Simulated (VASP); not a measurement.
A run of VASP 6.6.1:

Contents of INCAR:

```
GGA = CA
PREC = Accurate
ENCUT = 350
EDIFF = 1E-8
ALGO = Normal
LREAL = False
LASPH = True
ISMEAR = 1
SIGMA = 0.15
ISYM = 0
LWAVE = False
LCHARG = False
IBRION = 0
SMASS = -2
POTIM = 1
NSW = 9
NELMIN = 4
KPAR = 2
```

Contents of KPOINTS:

```
Automatic mesh
0
Gamma
  5 5 4
  0 0 0
```

File POSCAR:

```
Ca
1.0
    2.7942000000      2.7942000000      0.0000000000
   -2.7942000000      2.7942000000      0.0000000000
    0.0000000000      0.0000000000      5.5884000000
Ca
2
Direct
   -0.0035788419      0.0035788419      0.0000000000
    0.5035788419      0.4964211581      0.5000000000

    0.0050000000   0.0000000000   0.0000000000
   -0.0050000000   0.0000000000   0.0000000000
```

Potentials or basis: VASP PAW LDA potentials, release 64 (Ca_sv).

Run with:

```bash
$ cat potpaw_LDA.64/Ca_sv/POTCAR > POTCAR
$ mpirun -np 2 vasp_std > vasp.out
```

Hardware: 2 MPI ranks on Intel(R) Xeon(R) 6975P-C (Granite Rapids), on a shared host.

Task: How long does it take, and how much memory?

Result: Run time: 16 s on 2 MPI ranks on Intel(R) Xeon(R) 6975P-C (Granite Rapids), with other jobs on the host, peak memory 0.17 GiB a rank. Counts: scf iterations 49, k points 51, ion steps 9.
